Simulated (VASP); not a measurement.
# TiFe: electronic free energy of the static lattice less the lowest against volume, fitted and tested on a withheld row

System: TiFe, 1 Ti and 1 Fe in the cell, space group Pm-3m. From the study “A VASP study of TiFe (PBEsol): structure first, properties next”.

Method: PBEsol, zero-moment start; plane waves and PAW (Ti_sv, Fe) (VASP 6.6.1). Settings shared by all rows: PAW datasets (Ti_sv, Fe), PAW release PBE 64, 8×8×8 k-mesh, ENCUT 400 eV, ISMEAR 1, SIGMA 0.2 eV. At PBEsol the magnetic starts gave no state below the non-magnetic one; other levels were not tested for magnetism. The k-sampling is coarse for a metal, so the Fermi level, pressures and the shape of the cell carry errors. No search among competing phases was made, and a listed structure need not be the one stable at ambient conditions. All values are for a static lattice at zero temperature.

Each row is one run; the cell is scaled evenly and the fractional positions agree within 0.0002.

Results; the value marked ? is withheld:

```
volume (Å³/atom)  electronic free energy of the static lattice less the lowest (meV/atom)
          11.581                                                                    37.45
          11.827                                                                    17.11
          12.074                                                                        ?
           12.32                                                                     0.00
          12.567                                                                     1.53
          12.813                                                                     9.15
          13.059                                                                    22.06
```

**Question.** Fit the rows given and predict the electronic free energy of the static lattice less the lowest at volume = 12.074 Å³/atom.

**Law.** Energy against volume follows the Birch–Murnaghan form, which is a polynomial in the Eulerian strain: third order, a cubic in t = (V/12.32)^(−2/3) − 1. In symbols, E = c0 + c1 t + c2 t² + c3 t³, with electronic free energy of the static lattice less the lowest in meV/atom.

**Fit.** Least squares on 6 rows gives c0 = -0.060684, c1 = 115.995, c2 = 18340.9 and c3 = 1415.72.

```
volume (Å³/atom)          t  computed     fit  computed − fit
          11.581   0.042101     37.45  37.437           0.013
          11.827     0.0276     17.11  17.142          -0.032
           12.32          0      0.00  -0.061           0.061
          12.567  -0.013146      1.53   1.581          -0.051
          12.813  -0.025818      9.15   9.146           0.004
          13.059  -0.038091     22.06  22.054           0.006
```

The slope vanishes at t = -0.003163, so the minimum lies at V = 12.32 × (1 + t)^(−3/2) = 12.38 Å³/atom. There B = V d²E/dV² = (4/9)(1 + t)² (d²E/dt²) / V = 210 GPa.

**Prediction.** At volume = 12.074 Å³/atom, t = 0.013537, so the law predicts 4.874 meV/atom. The computed value is 4.82 meV/atom, 0.054 below the prediction. The row lies between fitted rows, so this is an interpolation. The miss is 1.5 times the rms residual of the fit, 0.035.

Measured cost of this study's runs, whether or not they are used above (VASP, SCF, PBEsol, spin-polarised, TiFe, 2 atoms, k-mesh 8×8×8, cutoff 400 eV): 7 runs, 4.2 to 5.8 s each, on 4 MPI ranks of Intel Xeon 6975P-C (Granite Rapids), shared host.

[Lines on the potential files, build, host, timing and source positions are cut from VASP's logs without a mark.]

[Logs are printed without paths, hosts, clocks, repeated set-up lines and the standing remarks that a program may print on its own settings, such as how far it seeks lower states.]

[Hosts, paths, dates, database ids (printed as entryN), source tags and the programs' standing remarks are cut or masked in the printed files.]

[A measured line is paired with the nearest computed mode of its activity, which favours agreement.]

[In band tables of VASP the shares of atoms and orbitals are scaled to a sum of 1 inside the atoms' spheres.]
